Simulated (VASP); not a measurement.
# WS2 (Tungstenite): structure and properties in VASP

How well does PBEsol reproduce what experiment finds for WS2 (Tungstenite)? The cell is relaxed first, and properties follow on it. The steps: relaxing cell and atoms (PBEsol), density, ELF and potential (PBEsol), bands along the symmetry lines (PBEsol), density of states (PBEsol), vibrations at Γ (PBEsol), dielectric tensor and Born charges (PBEsol), optical spectrum (PBEsol), core-level energies (PBEsol), bands along the symmetry lines (PBEsol + SOC) and ionic relaxation at fixed cell (PBEsol), changed input. The start is a cell from a database of measured crystal structures.

Calculated with VASP 6.6.1; PBEsol; plane waves and PAW (W, S), in the first sound run; inputs show where later runs differ.

Experimental background.

For WS2, 2H (bulk), “Extraordinary room-temperature photoluminescence in WS2 monolayers” (2012, arxiv:1208.1325) quotes earlier work: lattice constant a 3.1532 Å [literature value]; lattice constant c 12.323 Å [literature value]; Raman mode (A1g (out-of-plane)) 421 cm⁻¹ at 300 K [bulk reference value quoted for comparison, source not stated].

This is a report of a sequence of runs, with most program output left out.

The database entry behind the starting cell differs from later determinations by our own check (an axis about 1.4 % long against later determinations), so it need not match the best structure at ambient conditions.

### Step 1. The structure

Before any relaxation, the start is as follows. It takes space group P6_3/mmc (No. 194, hexagonal). Conventional cell: a = 3.180 Å, b = 3.180 Å, c = 12.500 Å, α = 90.00°, β = 90.00°, γ = 120.00°. Nearest to W lie 6 S at 2.41 Å. S has 3 W at 2.41 Å nearest. Farther neighbours and most contacts between anions are not listed.

Coordinates:

```xyz
6
Lattice="3.1800 0.0000 0.0000 -1.5900 2.7540 0.0000 0.0000 0.0000 12.5000" Properties=species:S:1:pos:R:3 pbc="T T T"
W     0.0000    1.8360    3.1250
W     1.5900    0.9180    9.3750
S     0.0000    1.8360    7.8125
S     1.5900    0.9180    1.5625
S     0.0000    1.8360   10.9375
S     1.5900    0.9180    4.6875
```

### Step 2. Relaxing cell and atoms (PBEsol)

Properties are meant for the cell that this level of theory prefers, so cell and atoms are relaxed first (ISIF = 3) until forces and stress are small; EDIFFG sets the threshold. PBEsol restores the gradient expansion of exchange and is tuned for the cells of solids.

Input file INCAR:

```
SYSTEM = WS2
PREC = Accurate
ENCUT = 400
EDIFF = 1E-06
NELM = 100
ISMEAR = 0
SIGMA = 0.05
LREAL = .FALSE.
ALGO = Normal
GGA = PS
NBANDS = 24
LASPH = .TRUE.
LORBIT = 11
LWAVE = .FALSE.
LCHARG = .FALSE.
KPAR = 4
IBRION = 2
NSW = 60
ISIF = 3
EDIFFG = -0.01
```

Input file POSCAR:

```
WS2
1.0
    3.1800000000      0.0000000000      0.0000000000
   -1.5900000000      2.7539607840      0.0000000000
    0.0000000000      0.0000000000     12.5000000000
W S
2 4
Direct
    0.3333333333      0.6666666667      0.2500000000
    0.6666666667      0.3333333333      0.7500000000
    0.3333333333      0.6666666667      0.6250000000
    0.6666666667      0.3333333333      0.1250000000
    0.3333333333      0.6666666667      0.8750000000
    0.6666666667      0.3333333333      0.3750000000
```

Input file KPOINTS:

```
Automatic mesh
0
Gamma
7 7 2
0 0 0
```

The projector-augmented-wave data sets are W and S (PBE family, release 64).

Command:

```sh
> mpirun -np 4 vasp_std
```

The job ended after 54 s (4 MPI ranks of Intel Xeon 6975P-C (Granite Rapids), shared host; peak memory 0.95 GiB; 3.6 min of CPU time).

The gap is read on the k-mesh alone, so it is an upper bound where the band edges lie off the mesh. The bonds form layers, held to each other by dispersion, which PBEsol lacks, so the spacing between them is unreliable. The PAW data sets were made with PBE, which is usual practice but a small mismatch for other functionals. The data set W keeps the semicore shell frozen, which is cheaper and a little less accurate. The run keeps the 24 symmetry operations of its start, so it cannot find a distortion of lower symmetry.

The steps of the relaxation:

| step | energy less that of the first step (eV) | largest force (eV/Å) | pressure (GPa) | volume (Å³) |
| --- | --- | --- | --- | --- |
| 1 | 0.0000 | 0.1833 | -3.14 | 109.47 |
| 2 | 0.0567 | 0.8369 | 7.15 | 103.90 |
| 3 | -0.0246 | 0.1608 | 0.22 | 107.44 |
| 4 | -0.0304 | 0.0754 | -0.06 | 107.14 |
| 5 | -0.0310 | 0.0197 | 0.01 | 107.21 |
| 6 | -0.0311 | 0.0132 | 0.07 | 107.22 |
| 7 | -0.0312 | 0.0083 | 0.25 | 107.25 |
| 8 | -0.0312 | 0.0082 | 0.27 | 107.26 |
| 9 | -0.0312 | 0.0066 | 0.24 | 107.29 |
| 10 | -0.0313 | 0.0038 | 0.22 | 107.35 |
| 11 | -0.0315 | 0.0012 | 0.19 | 107.48 |
| 12 | -0.0316 | 0.0119 | 0.11 | 107.73 |
| 13 | -0.0317 | 0.0342 | -0.07 | 108.24 |
| 14 | -0.0317 | 0.0278 | -0.03 | 108.07 |
| 15 | -0.0317 | 0.0176 | 0.05 | 107.83 |
| 16 | -0.0317 | 0.0203 | 0.04 | 107.91 |
| 17 | -0.0317 | 0.0238 | 0.01 | 107.99 |
| 18 | -0.0318 | 0.0149 | 0.03 | 108.07 |
| 19 | -0.0319 | 0.0068 | 0.07 | 108.26 |
| 20 | -0.0319 | 0.0087 | 0.07 | 108.28 |
| 21 | -0.0319 | 0.0000 | -0.05 | 108.40 |

| conventional cell, symmetrised | before | after | change |
| --- | --- | --- | --- |
| a (Å) | 3.180 | 3.143 | -1.2 % |
| b (Å) | 3.180 | 3.143 | -1.2 % |
| c (Å) | 12.500 | 12.669 | +1.3 % |
| volume (Å³/atom) | 18.24 | 18.07 | -1.0 % |

The atoms that moved most (Å, as changes of fractional coordinates times the final cell):

| atom | dx | dy | dz | length |
| --- | --- | --- | --- | --- |
| S3 | 0.000 | 0.000 | 0.016 | 0.016 |
| S5 | 0.000 | 0.000 | -0.016 | 0.016 |
| S4 | 0.000 | 0.000 | 0.016 | 0.016 |
| S6 | 0.000 | 0.000 | -0.016 | 0.016 |

The relaxed structure:

```cif
data_structure
_symmetry_space_group_name_H-M 'P 1'
_symmetry_Int_Tables_number 1
_cell_length_a 3.1432
_cell_length_b 3.1432
_cell_length_c 12.6686
_cell_angle_alpha 90.000
_cell_angle_beta 90.000
_cell_angle_gamma 120.000
_cell_volume 108.40
loop_
_atom_site_label
_atom_site_type_symbol
_atom_site_fract_x
_atom_site_fract_y
_atom_site_fract_z
_atom_site_occupancy
W1 W 0.33333 0.66667 0.25000 1
W2 W 0.66667 0.33333 0.75000 1
S3 S 0.33333 0.66667 0.62626 1
S4 S 0.66667 0.33333 0.12626 1
S5 S 0.33333 0.66667 0.87374 1
S6 S 0.66667 0.33333 0.37374 1
```

Numbers from this step:

```
electrons                       : 36
bands                           : 24
irreducible k points            : 16
symmetry operations             : 24
free energy (TOTEN)             : -50.6697 eV
Fermi energy                    : 6.199 eV
pressure                        : -0.04749 GPa
metallic                        : no
valence top at k                : 0, 0, 0
conduction bottom at k          : 0.1429, 0.1429, 0
least direct gap at k           : 0.1429, 0, 0
SCF cycles over all ionic steps : 129
gap on the k-mesh               : 1.212 eV
least direct gap on the k-mesh  : 2.402 eV
```

It ends with forces under 0.001 eV/Å and a pressure of -0.05 GPa. The volume lies -1.0 % from that of the database's start, which holds the thermal and zero-point expansion of its experiment.

### Step 3. Density, ELF and potential (PBEsol)

The relaxed cell gets a fresh self-consistent run, on a basis set for its own volume, to fix the density and to check the remaining stress.

Changes to INCAR since step 2:

```diff
@@ -14,7 +14,5 @@
 LWAVE = .FALSE.
-LCHARG = .FALSE.
-KPAR = 4
-IBRION = 2
-NSW = 60
-ISIF = 3
-EDIFFG = -0.01
+LCHARG = .TRUE.
+ISIF = 2
+LELF = .TRUE.
+LVHAR = .TRUE.
```

Input file POSCAR:

```
WS2
1.0
    3.1432285506      0.0000000000      0.0000000000
   -1.5716142753      2.7221157747      0.0000000000
    0.0000000000      0.0000000000     12.6686441095
W S
2 4
Direct
    0.3333333333      0.6666666667      0.2500000000
    0.6666666667      0.3333333333      0.7500000000
    0.3333333333      0.6666666667      0.6262648156
    0.6666666667      0.3333333333      0.1262648156
    0.3333333333      0.6666666667      0.8737351844
    0.6666666667      0.3333333333      0.3737351844
```

KPOINTS is that of step 2.

Command:

```sh
> mpirun -np 4 vasp_std
```

Wall time 6.6 s (4 MPI ranks); peak memory 0.54 GiB; 24 s of CPU time.

This step gave:

* electronic steps: 14
* free energy (TOTEN): -50.6694 eV
* pressure: -0.05303 GPa

Valence electrons inside each PAW sphere by angular momentum. Sphere charges, by row:

| atom | s (e) | p (e) | d (e) | tot (e) |
| --- | --- | --- | --- | --- |
| W1 | 0.57 | 0.731 | 4.324 | 5.625 |
| W2 | 0.57 | 0.731 | 4.324 | 5.625 |
| S3 | 1.354 | 2.345 | 0 | 3.699 |
| S4 | 1.354 | 2.345 | 0 | 3.699 |
| S5 | 1.354 | 2.345 | 0 | 3.699 |
| S6 | 1.354 | 2.345 | 0 | 3.699 |

ELF in the ac plane at fractional y = 0.333, with atoms of W and S within 0.2 Å of it. It is the smooth field of the valence electrons, not physical close to the nuclei.

Values, 24 rows by 16 columns, each cell a mean:
```
0.17 0.27 0.34 0.35 0.30 0.21 0.12 0.06 0.03 0.03 0.02 0.02 0.02 0.03 0.04 0.09
0.57 0.68 0.73 0.74 0.70 0.60 0.45 0.28 0.14 0.07 0.05 0.04 0.05 0.10 0.21 0.39
0.70 0.75 0.76 0.76 0.75 0.71 0.62 0.47 0.32 0.21 0.16 0.15 0.17 0.25 0.41 0.59
0.68 0.72 0.73 0.72 0.72 0.69 0.61 0.49 0.36 0.28 0.25 0.24 0.25 0.31 0.43 0.58
0.41 0.50 0.55 0.55 0.52 0.44 0.34 0.26 0.18 0.14 0.12 0.11 0.12 0.15 0.22 0.31
0.24 0.30 0.37 0.38 0.32 0.25 0.19 0.10 0.03 0.00 0.00 0.00 0.00 0.01 0.07 0.17
0.26 0.34 0.41 0.42 0.36 0.29 0.22 0.14 0.06 0.02 0.02 0.01 0.02 0.04 0.11 0.20
0.53 0.61 0.64 0.64 0.62 0.56 0.46 0.35 0.26 0.22 0.20 0.19 0.20 0.23 0.31 0.42
0.71 0.74 0.75 0.74 0.74 0.72 0.64 0.52 0.38 0.28 0.23 0.22 0.24 0.32 0.46 0.62
0.67 0.74 0.77 0.77 0.75 0.69 0.57 0.41 0.25 0.15 0.10 0.10 0.12 0.19 0.34 0.53
0.44 0.57 0.64 0.65 0.60 0.48 0.33 0.18 0.09 0.04 0.03 0.02 0.03 0.06 0.13 0.27
0.07 0.11 0.15 0.16 0.13 0.09 0.05 0.04 0.05 0.08 0.10 0.11 0.09 0.06 0.04 0.04
0.17 0.06 0.03 0.02 0.04 0.13 0.29 0.49 0.65 0.76 0.81 0.82 0.78 0.70 0.55 0.36
0.57 0.25 0.08 0.07 0.17 0.46 0.73 0.85 0.90 0.92 0.93 0.93 0.92 0.91 0.88 0.79
0.70 0.42 0.18 0.15 0.32 0.63 0.80 0.84 0.81 0.70 0.56 0.54 0.65 0.78 0.84 0.82
0.68 0.43 0.23 0.20 0.35 0.61 0.78 0.82 0.78 0.65 0.47 0.44 0.59 0.75 0.82 0.80
0.41 0.24 0.15 0.14 0.20 0.35 0.52 0.63 0.68 0.67 0.64 0.64 0.66 0.68 0.66 0.57
0.24 0.21 0.19 0.19 0.20 0.23 0.25 0.26 0.28 0.28 0.27 0.27 0.28 0.28 0.27 0.25
0.27 0.20 0.17 0.16 0.19 0.24 0.31 0.37 0.41 0.42 0.42 0.41 0.42 0.42 0.39 0.33
0.53 0.31 0.18 0.16 0.26 0.46 0.65 0.75 0.77 0.72 0.66 0.65 0.70 0.76 0.77 0.70
0.71 0.46 0.23 0.20 0.37 0.64 0.80 0.83 0.77 0.59 0.37 0.32 0.51 0.73 0.82 0.82
0.67 0.37 0.14 0.11 0.27 0.59 0.79 0.86 0.86 0.83 0.78 0.77 0.81 0.85 0.86 0.82
0.44 0.17 0.05 0.04 0.11 0.34 0.62 0.80 0.88 0.92 0.93 0.93 0.92 0.90 0.83 0.69
0.07 0.03 0.03 0.02 0.03 0.05 0.12 0.24 0.37 0.48 0.55 0.56 0.51 0.41 0.28 0.15
```
Columns run along a (3.1 Å), rows up along c (12.7 Å). Atoms in or near the plane, at fractional coordinates: W at (0.67, 0.75), S at (0.67, 0.13), S at (0.67, 0.37).

Electrostatic potential energy in the ac plane at fractional y = 0.333, with atoms of W and S within 0.2 Å of it. With pseudopotentials it is smooth inside the atoms' cores, unlike the true potential.

Ten even steps from '_' (-79 eV) to '@' (4 eV), each cell a mean:
```
@@@@@@@@@@@@@@@@@@@@@@@@@@@@@@@@
@@@@@@@@@@@@@@@@@@@@@@@@@@@@@@@@
@@%%%%%%%%@@@@@@@@@@@@@@@@@@@@@@
@@%%%%%%%%@@@@@@@@%%%%%%%%@@@@@@
%%@@@@@@@@%%%%%%####****######%%
%%%%@@@@@@%%####**++++++++****##
%%@@@@@@@@%%####****++++++**####
@@@@@@@@@@@@%%%%%%########%%%%%%
@@%%%%%%%%%%@@@@@@@@@@@@@@@@@@@@
@@@@%%%%%%@@@@@@@@@@@@@@@@@@@@@@
@@@@@@@@@@@@@@@@@@@@@@@@@@@@@@@@
@@@@@@@@@@@@@@@@@@@@@@@@@@@@@@@@
@@@@@@@@@@@@@@@@@@@@@@@@@@@@@@@@
@@@@@@@@@@@@@@%%##**++++++##%%@@
@@@@@@@@@@@@%%**::________..++%%
@@@@@@@@@@@@%%##--..____..::**%%
%%%%%%%%%%%%%%%%%%########%%%%%%
%%########%%%%%%@@@@@@@@@@@@@@%%
%%%%%%##%%%%%%%%@@@@@@@@@@@@@@%%
@@@@%%%%@@@@%%%%##++====++**%%%%
@@@@@@@@@@@@%%**::________..==%%
@@@@@@@@@@@@%%##==..____..--**%%
@@@@@@@@@@@@@@@@@@%%####%%%%@@@@
@@@@@@@@@@@@@@@@@@@@@@@@@@@@@@@@
```
Columns run along a (3.1 Å; values clipped at the 3rd and 97th percentile), rows up along c (12.7 Å). Atoms in or near the plane, at fractional coordinates: W at (0.67, 0.75), S at (0.67, 0.13), S at (0.67, 0.37).

Valence density in the ac plane at fractional y = 0.333, with atoms of W and S within 0.2 Å of it. It is the smooth field of the valence electrons, not physical close to the nuclei.

Ten even steps from '0' (0.0 e/Å³) to '9' (1.1 e/Å³), each cell a mean:
```
0000000000000000
1122211000000001
3444432211000112
3444443322222223
3333333344554433
3222223455666544
3222223445665543
3333333333443333
3455443221111223
2333322110000011
0111110000000000
0000000000000000
0000000011221100
1000012367888642
3111124797436985
3211235898658986
3222233456666554
3333332222222222
3333333333333333
3221234678888864
3211135897215996
2100123689778974
0000001235565421
0000000000000000
```
Columns run along a (3.1 Å), rows up along c (12.7 Å). Atoms in or near the plane, at fractional coordinates: W at (0.67, 0.75), S at (0.67, 0.13), S at (0.67, 0.37).

In this run the pressure is -0.05 GPa, small enough to go on.

### Step 4. Bands along the symmetry lines (PBEsol)

Levels along the symmetry lines show where the bands peak and cross; KPOINTS_OPT computes them in the converged potential.

Input file INCAR:

```
SYSTEM = WS2
PREC = Accurate
ENCUT = 400
EDIFF = 1E-06
NELM = 100
ISMEAR = 0
SIGMA = 0.05
LREAL = .FALSE.
ALGO = Normal
GGA = PS
NBANDS = 34
LASPH = .TRUE.
LORBIT = 11
LWAVE = .FALSE.
LCHARG = .FALSE.
KPAR = 4
```

POSCAR is that of step 3.

KPOINTS is that of step 3.

Input file KPOINTS_OPT:

```
Line mode
16
Line-mode
Reciprocal
  0.00000000   0.00000000   0.00000000 GAMMA
  0.50000000   0.00000000   0.00000000 M

  0.50000000   0.00000000   0.00000000 M
  0.33333333   0.33333333   0.00000000 K

  0.33333333   0.33333333   0.00000000 K
  0.00000000   0.00000000   0.00000000 GAMMA

  0.00000000   0.00000000   0.00000000 GAMMA
  0.00000000   0.00000000   0.50000000 A

  0.00000000   0.00000000   0.50000000 A
  0.50000000   0.00000000   0.50000000 L

  0.50000000   0.00000000   0.50000000 L
  0.33333333   0.33333333   0.50000000 H

  0.33333333   0.33333333   0.50000000 H
  0.00000000   0.00000000   0.50000000 A

  0.50000000   0.00000000   0.50000000 L
  0.50000000   0.00000000   0.00000000 M

  0.33333333   0.33333333   0.00000000 K
  0.33333333   0.33333333   0.50000000 H
```

Command:

```sh
> mpirun -np 4 vasp_std
```

Run time: 27 s. Hardware: 4 MPI ranks; peak memory 0.99 GiB.

Spin-orbit coupling is off here; with elements this heavy it splits and shifts levels by tenths of an eV or more.

This step gave:

- bands: 34
- Fermi energy: 6.158 eV
- pressure: -0.05706 GPa
- least gap on mesh and path: 1.110 eV
- least direct gap on mesh and path: 1.871 eV
- conduction bottom at k: 0.1778, 0.1778, 0
- least direct gap at k: 0.3333, 0.3333, 0

Electronic bands along the path, in eV, zero at the valence-band top; v1 is the highest filled band, c1 the lowest empty one:

| point | v4 | v3 | v2 | v1 | c1 | c2 | c3 | c4 |
| --- | --- | --- | --- | --- | --- | --- | --- | --- |
| Γ | -2.05 | -1.61 | -1.13 | 0.00 | 2.49 | 2.49 | 2.49 | 2.49 |
| 0.47 of the way | -2.42 | -1.72 | -1.42 | -1.29 | 1.45 | 2.06 | 2.23 | 2.34 |
| M | -1.75 | -1.61 | -1.57 | -1.45 | 2.46 | 2.49 | 2.74 | 3.02 |
| 0.47 of the way | -2.84 | -2.55 | -1.09 | -0.89 | 2.14 | 2.25 | 2.98 | 3.01 |
| K | -2.87 | -2.87 | -0.60 | -0.43 | 1.44 | 1.44 | 2.24 | 3.27 |
| 0.53 of the way | -1.96 | -1.61 | -1.40 | -1.37 | 1.15 | 1.90 | 2.16 | 2.28 |
| Γ | -2.05 | -1.61 | -1.13 | 0.00 | 2.49 | 2.49 | 2.49 | 2.49 |
| 0.47 of the way | -2.06 | -2.06 | -0.77 | -0.07 | 2.48 | 2.48 | 2.49 | 2.49 |
| A | -2.07 | -2.07 | -0.32 | -0.32 | 2.48 | 2.48 | 2.48 | 2.48 |
| 0.47 of the way | -2.16 | -2.16 | -1.30 | -1.30 | 1.84 | 1.84 | 2.14 | 2.14 |
| L | -1.68 | -1.68 | -1.50 | -1.50 | 2.47 | 2.47 | 2.90 | 2.90 |
| 0.47 of the way | -2.74 | -2.74 | -0.98 | -0.98 | 2.20 | 2.20 | 3.02 | 3.02 |
| H | -2.97 | -2.97 | -0.53 | -0.53 | 1.44 | 1.44 | 2.69 | 2.69 |
| 0.53 of the way | -1.84 | -1.84 | -1.37 | -1.37 | 1.51 | 1.51 | 2.28 | 2.28 |
| A | -2.07 | -2.07 | -0.32 | -0.32 | 2.48 | 2.48 | 2.48 | 2.48 |
| jump to L | -1.68 | -1.68 | -1.50 | -1.50 | 2.47 | 2.47 | 2.90 | 2.90 |
| 0.53 of the way | -1.74 | -1.63 | -1.55 | -1.46 | 2.46 | 2.49 | 2.79 | 2.99 |
| M | -1.75 | -1.61 | -1.57 | -1.45 | 2.46 | 2.49 | 2.74 | 3.02 |
| jump to K | -2.87 | -2.87 | -0.60 | -0.43 | 1.44 | 1.44 | 2.24 | 3.27 |
| 0.47 of the way | -2.91 | -2.91 | -0.58 | -0.46 | 1.44 | 1.44 | 2.35 | 3.10 |
| H | -2.97 | -2.97 | -0.53 | -0.53 | 1.44 | 1.44 | 2.69 | 2.69 |

Of the projections kept (W, S), the largest for each band there; the rest of the weight can lie on other orbitals:

| point | v4 | v3 | v2 | v1 | c1 | c2 | c3 | c4 |
| --- | --- | --- | --- | --- | --- | --- | --- | --- |
| Γ | W 0.61 | S 0.89 | W 0.86 | W 0.74 | W 0.54 | W 0.54 | W 0.52 | W 0.52 |
| M | S 0.80 | S 0.79 | W 0.71 | W 0.75 | W 0.98 | W 0.97 | W 0.90 | W 0.91 |
| K | S 0.64 | S 0.64 | W 0.84 | W 0.81 | W 0.95 | W 0.95 | W 0.81 | W 0.75 |
| Γ | W 0.61 | S 0.89 | W 0.86 | W 0.74 | W 0.54 | W 0.54 | W 0.52 | W 0.52 |
| A | W 0.60 | W 0.60 | W 0.70 | W 0.70 | W 0.53 | W 0.53 | W 0.53 | W 0.53 |
| L | S 0.80 | S 0.80 | W 0.73 | W 0.73 | W 0.98 | W 0.98 | W 0.90 | W 0.90 |

The path lowers the gap by 0.10 eV against the mesh alone, so a band edge lies off the mesh.

### Step 5. Density of states (PBEsol)

Here the states are counted by energy and projected on the atoms. The mesh is finer than in the run before.

Changes to INCAR since step 4:

```diff
@@ -5,3 +5,3 @@
 NELM = 100
-ISMEAR = 0
+ISMEAR = -5
 SIGMA = 0.05
@@ -16 +16,2 @@
 KPAR = 4
+NEDOS = 2001
```

POSCAR is that of step 4.

Input file KPOINTS:

```
Automatic mesh
0
Gamma
10 10 3
0 0 0
```

Command:

```sh
> mpirun -np 4 vasp_std
```

Run time: 11 s. Hardware: 4 MPI ranks; peak memory 0.91 GiB.

This step gave:

```
irreducible k points           : 28
free energy (TOTEN)            : -50.6676 eV
Fermi energy                   : 5.941 eV
pressure                       : -0.05181 GPa
conduction bottom at k         : 0.2, 0.2, 0
least direct gap at k          : 0.3, 0.3, 0
gap on the k-mesh              : 1.189 eV
least direct gap on the k-mesh : 2.202 eV
```

The density of states has structure finer than the step of the table below, so its rows give means over 0.5 eV, whole bins alone (the curve runs from -12.0 to 2.68 eV). Peaks (eV: height): total -3.92: 10.4, -2.63: 11.1, -1.41: 9.38, 2.32: 10.3; W d -3.92: 3.64, -2.70: 2.57, -1.41: 5.09, 2.32: 6.01; S p -4.79: 2.68, -3.92: 3.78, -2.63: 4.52, -2.06: 3.01; W p -4.86: 0.398, -3.92: 0.311, -2.63: 0.638, -2.06: 0.465; S s -6.44: 0.104, -4.79: 0.438, -2.78: 0.177, 2.32: 0.129.

States under -12.0 eV and over 2.7 eV are left out. The density of states by energy, zero at the valence-band top; means over each step; values in states/eV/cell:

| energy (eV) | total | W d | S p | W p | S s | W s |
| --- | --- | --- | --- | --- | --- | --- |
| -8.0 | 0 | 0 | 0 | 0 | 0 | 0 |
| -7.5 | 0.0526 | 0.00873 | 0.0131 | 4.6e-4 | 0.00220 | 0.00815 |
| -7.0 | 1.87 | 0.289 | 0.537 | 0.0519 | 0.0446 | 0.261 |
| -6.5 | 4.80 | 1.11 | 1.40 | 0.139 | 0.0844 | 0.434 |
| -6.0 | 4.13 | 1.04 | 1.32 | 0.140 | 0.0699 | 0.172 |
| -5.5 | 2.47 | 0.508 | 0.823 | 0.104 | 0.0798 | 0.106 |
| -5.0 | 6.20 | 1.47 | 1.90 | 0.285 | 0.287 | 0.330 |
| -4.5 | 3.25 | 0.877 | 1.07 | 0.120 | 0.108 | 0.107 |
| -4.0 | 6.14 | 1.99 | 2.21 | 0.209 | 0.0619 | 0.0373 |
| -3.5 | 3.57 | 1.17 | 1.24 | 0.154 | 0.0346 | 0.0297 |
| -3.0 | 4.31 | 1.36 | 1.57 | 0.182 | 0.0533 | 0.0266 |
| -2.5 | 6.64 | 1.43 | 2.78 | 0.384 | 0.106 | 0.0369 |
| -2.0 | 4.16 | 0.618 | 1.94 | 0.298 | 0.0465 | 0.00827 |
| -1.5 | 4.71 | 2.21 | 1.10 | 0.203 | 0.0485 | 0.0371 |
| -1.0 | 3.20 | 1.78 | 0.593 | 0.0763 | 0.0240 | 0.0317 |
| -0.5 | 0.685 | 0.398 | 0.126 | 0.00675 | 0.00999 | 0.0111 |
| 0.0 | 0.0573 | 0.0325 | 0.0115 | 1.9e-4 | 0.00154 | 0.00158 |
| 0.5 | 0 | 0 | 0 | 0 | 0 | 0 |
| 1.0 | 0.0252 | 0.0121 | 0.00384 | 2.3e-4 | 5.7e-4 | 8.1e-5 |
| 1.5 | 2.08 | 1.12 | 0.298 | 0.0210 | 0.0377 | 0.0253 |
| 2.0 | 5.62 | 3.29 | 0.931 | 0.0712 | 0.0547 | 0.0583 |

The gap on this mesh is 1.19 eV, over the 1.11 eV of the band run, since this mesh misses a band edge. In the top eV of the valence band the largest shares in the PAW spheres are W d 58 % and S p 18 %; in the lowest eV of the conduction band, W d 57 % and S p 16 %. The rest lies in smaller channels or between the spheres.

(Continued in part 2 of 2.)

[Lines on the potential files, build, host, timing and source positions are cut from VASP's logs without a mark.]

[Logs are printed without paths, hosts, clocks, repeated set-up lines and the standing remarks that a program may print on its own settings, such as how far it seeks lower states.]

[Hosts, paths, dates, database ids (printed as entryN), source tags and the programs' standing remarks are cut or masked in the printed files.]

[A measured line is paired with the nearest computed mode of its activity, which favours agreement.]

[In band tables of VASP the shares of atoms and orbitals are scaled to a sum of 1 inside the atoms' spheres.]
